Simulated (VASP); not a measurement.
# TaGa3 (I4/mmm) in VASP: single point with r2SCAN

Aim: the single point of TaGa3 with r2SCAN.

Program: VASP 6.6.1. These are calculated values, not measurements. Logs are shortened: lines on timing, memory, paths and dates and some standing lists are left out, and cuts for length are marked.

**1. The cell of the first run**

Symmetry: I4/mmm, No. 139, tetragonal system. The conventional cell has a = 3.790 Å, b = 3.790 Å, c = 8.671 Å, α = 90.00°, β = 90.00°, γ = 90.00°. Ta (site symmetry 4/mmm) has 12 Ga at 2.68 to 2.88 Å within 3.5 Å. Ga (site symmetry 4/mmm) has 4 Ta at 2.68 Å and 8 Ga at 2.88 Å within 3.5 Å. Ga (site symmetry -4m2) has 8 Ga at 2.68 to 2.88 Å and 4 Ta at 2.88 Å within 3.5 Å.

**2. Single point, r2SCAN**

POSCAR

```
TaGa3
1.0
    0.0000000000      3.7896864060      0.0000002162
    3.7896864060      0.0000000000      0.0000002162
    1.8948434504      1.8948434504     -4.3356886501
Ta Ga
1 3
Direct
    0.0000000000      0.0000000000      0.0000000000
    0.5000000000      0.5000000000      0.0000000000
    0.2500000000      0.7500000000      0.5000000000
    0.7500000000      0.2500000000      0.5000000000
```

INCAR.step1

```
PREC = Accurate ; ENCUT = 520
ISMEAR = -1 ; SIGMA = 0.1
LREAL = F ; LASPH = T
NELM = 100 ; NBANDS = 33
GGA = PE ; ALGO = Normal
EDIFF = 1E-4 ; LWAVE = T
LCHARG = F
```

INCAR.step2

```
PREC = Accurate ; ENCUT = 520
EDIFF = 1E-6 ; ISMEAR = -1
SIGMA = 0.1 ; LREAL = F
LASPH = T ; NELM = 100
ALGO = Normal ; ISIF = 2
LWAVE = F ; LCHARG = T
METAGGA = R2SCAN ; LMIXTAU = T
LELF = T ; LVHAR = T
NBANDS = 33 ; ISTART = 1
```

KPOINTS

```
Automatic mesh
0
Gamma
  8 8 8
```

Potentials or basis: VASP PAW PBE potentials, release 64 (Ta_pv, Ga_d).

Run with:

```bash
$ cat potpaw_PBE.64/Ta_pv/POTCAR potpaw_PBE.64/Ga_d/POTCAR > POTCAR
$ cp INCAR.step1 INCAR
$ mpirun -np 1 vasp_std > vasp.out
$ cp INCAR.step2 INCAR
$ mpirun -np 1 vasp_std > vasp.out
```

OUTCAR:

```text
PREC = Accurate
   ENCUT = 520
   EDIFF = 1E-6
   ISMEAR = -1
   LREAL = F
   LASPH = T
   NELM = 100
   ISIF = 2
   METAGGA = R2SCAN
   ISTART = 1

 ion  position               nearest neighbor table
   1  0.000  0.000  0.000-   2 2.68   2 2.68   2 2.68   2 2.68   4 2.88   4 2.88   3 2.88   3 2.88
                             4 2.88   3 2.88   4 2.88   3 2.88
   2  0.500  0.500  0.000-   1 2.68   1 2.68   1 2.68   1 2.68   3 2.88   3 2.88   4 2.88   4 2.88
                             4 2.88   3 2.88   4 2.88   3 2.88
   3  0.250  0.750  0.500-   4 2.68   4 2.68   4 2.68   4 2.68   2 2.88   2 2.88   1 2.88   1 2.88
                             1 2.88   1 2.88   2 2.88   2 2.88
   4  0.750  0.250  0.500-   3 2.68   3 2.68   3 2.68   3 2.68   1 2.88   1 2.88   2 2.88   2 2.88
                             1 2.88   1 2.88   2 2.88   2 2.88

  LATTYP: Found a body centered tetragonal cell.
 ALAT       =     3.7896864060
 C/A-ratio  =     2.2881517898

  Lattice vectors:

 A1 = (  -1.8948434504,   1.8948429556,   4.3356888663)
 A2 = (   1.8948429556,  -1.8948434504,   4.3356888663)
 A3 = (   1.8948434504,   1.8948434504,  -4.3356886501)

Analysis of symmetry for initial positions (statically):
=====================================================================
 Subroutine PRICEL returns:
 Original cell was already a primitive cell.

 Routine SETGRP: Setting up the symmetry group for a
 body centered tetragonal supercell.

 Subroutine GETGRP returns: Found 16 space group operations
 (whereof 16 operations were pure point group operations)
 out of a pool of 16 trial point group operations.

The static configuration has the point symmetry D_4h.

Analysis of symmetry for dynamics (positions and initial velocities):
=====================================================================
 Subroutine PRICEL returns:
 Original cell was already a primitive cell.

 Routine SETGRP: Setting up the symmetry group for a
 body centered tetragonal supercell.

 Subroutine GETGRP returns: Found 16 space group operations
 (whereof 16 operations were pure point group operations)
 out of a pool of 16 trial point group operations.

The dynamic configuration has the point symmetry D_4h.

 Subroutine INISYM returns: Found 16 space group operations
 (whereof 16 operations are pure point group operations),
 and found     1 'primitive' translations

[... 91 lines left out ...]
   ICHARG =      0    charge: 1-file 2-atom 10-const
   ISPIN  =      1    spin polarized calculation?
   LNONCOLLINEAR =      F non collinear calculations
   LSORBIT =      F    spin-orbit coupling
   LASPH  =      T    aspherical Exc in radial PAW
   ENCUT  =  520.0 eV  38.22 Ry    6.18 a.u.   7.05  7.05  9.48*2*pi/ulx,y,z
   NELM   =    100;   NELMIN=  2; NELMDL=  0     # of ELM steps
   EDIFF  = 0.1E-05   stopping-criterion for ELM
   LREAL  =      F    real-space projection
   EDIFFG = 0.1E-04   stopping-criterion for IOM
   NSW    =      0    number of steps for IOM
   IBRION =     -1    ionic relax: 0-MD 1-quasi-New 2-CG
   NFREE  =      0    steps in history (QN), initial steepest desc. (CG)
   ISIF   =      2    stress and relaxation
   ISYM   =      2    0-nonsym 1-usesym 2-fastsym
   POTIM  = 0.5000    time-step for ionic-motion
   TEBEG  =    0.0;   TEEND  =   0.0 temperature during run
   PSTRESS=    0.0 pullay stress
   NELECT =      50.0000    total number of electrons
   NUPDOWN=      -1.0000    fix difference up-down
   EMIN   =  10.00;   EMAX   =-10.00  energy-range for DOS
   EFERMI =   0.00;   METHOD = LEGACY
   ISMEAR =    -1;   SIGMA  =   0.10  broadening in eV -4-tet -1-fermi 0-gaus
   EFERMI_NEDOS =   21; number of points for ismear=-14 and -15
   IALGO  =     38    algorithm
   IMIX   =      4    mixing-type and parameters
     AMIX     =   0.40;   BMIX     =  1.00
     AMIX_MAG =   1.60;   BMIX_MAG =  1.00
  volume/ion in A,a.u.               =      15.57       105.05
  Fermi-wavevector in a.u.,A,eV,Ry     =   1.521633  2.875470 31.502484  2.315367
  Thomas-Fermi vector in A             =   2.630322
   LORBIT       =      0    0 simple, 1 ext, 2 COOP (PROOUT), +10 PAW based schemes
   METAGGA = R2SCAN    functional components
   LHFCALC =     F    Hartree Fock is set to
   AEXX    =    0.0000 exact exchange contribution
   IVDW    =     0    specifies the selected vdW correction
   LEPSILON=     F    determine dielectric tensor
   LRPA    =     F    only Hartree local field effects (RPA)
 non-spin polarized calculation
  energy-cutoff  :      520.00
  volume of cell :       62.27
 maximum number of plane-waves:      1690
   NGX = 15   NGY = 15   NGZ = 19

 number of electron      49.9999970 magnetization

 Free energy of the ion-electron system (eV)
  ---------------------------------------------------
  ext. energy  EPLUGINS =         0.00000000
  ---------------------------------------------------
  free energy    TOTEN  =       -83.72700995 eV

  energy without entropy =      -83.70409012  energy(sigma->0) =      -83.71555004

 E-fermi :   7.7813     XC(G=0): -13.6874

 val. band max:        7.7545120604   @ k =  -0.3750   0.3750   0.0000
 cond. band min:       7.8039279058   @ k =  -0.1250  -0.1250   0.3750
 fundamental gap:      0.0494158454
 Fermi energy:         7.7812974887

 k-point     1 :       0.0000    0.0000    0.0000
  band No.  band energies     occupation
      1     -28.4214      2.00000
      2     -28.4214      2.00000
      3     -28.2388      2.00000
      4      -8.5008      2.00000
      5      -8.4038      2.00000
      6      -8.3525      2.00000
[... 853 lines left out ...]
     32      13.2108      0.00000
     33      14.6654      0.00000

 [... further k-points ...]
[... 5 lines left out ...]
  --------------------------------------------------------------------------------------
  -------------------------------------------------------------------------------------
  Total        0.0928085      0.0928085      0.0848461      0.0000000      0.0000000      0.0000000
  in kB        2.3879962      2.3879962      2.1831221      0.0000000      0.0000000      0.0000000
  external PRESSURE =       2.3197048 kB  Pullay stress =       0.0000000 kB

 VOLUME and BASIS-vectors are now :
 -----------------------------------------------------------------------------
  energy-cutoff  :      520.00
  volume of cell :       62.27
      direct lattice vectors                 reciprocal lattice vectors
     0.000000000  3.789686406  0.000000216    -0.000000007  0.263874070  0.115321943
     3.789686406  0.000000000  0.000000216     0.263874070 -0.000000007  0.115321943
     1.894843450  1.894843450 -4.335688650     0.000000013  0.000000013 -0.230643856

 POSITION                                       TOTAL-FORCE (eV/Angst)
 -----------------------------------------------------------------------------------
      0.00000      0.00000      0.00000         0.000000     -0.000000      0.000000
      1.89484      1.89484      0.00000         0.000000     -0.000000      0.000000
      3.78969      1.89484     -2.16784         0.000000     -0.000000     -0.000000
      1.89484      3.78969     -2.16784        -0.000000      0.000000      0.000000
 -----------------------------------------------------------------------------------
    total drift:                                0.000000      0.000000      0.000000

  FREE ENERGIE OF THE ION-ELECTRON SYSTEM (eV)
  ---------------------------------------------------
  free  energy   TOTEN  =       -83.7270099535 eV

  energy  without entropy=      -83.7040901245  energy(sigma->0) =      -83.71555004
```

Run time: 12 min. Hardware: 1 thread of AMD EPYC 7R13, shared host; peak memory 0.22 GiB.

What came out:

```
Free energy            : -83.7270 eV
Pressure               : 0.2 GPa
Band gap on the k mesh : zero (band 25 reaches 8.27 eV, above the bottom of band 26 at 7.75 eV)
```

Caveat: the PAW data sets were made with another functional, which shifts forces and pressure a little; spin-orbit coupling is left out, which moves the levels of the heavy elements.
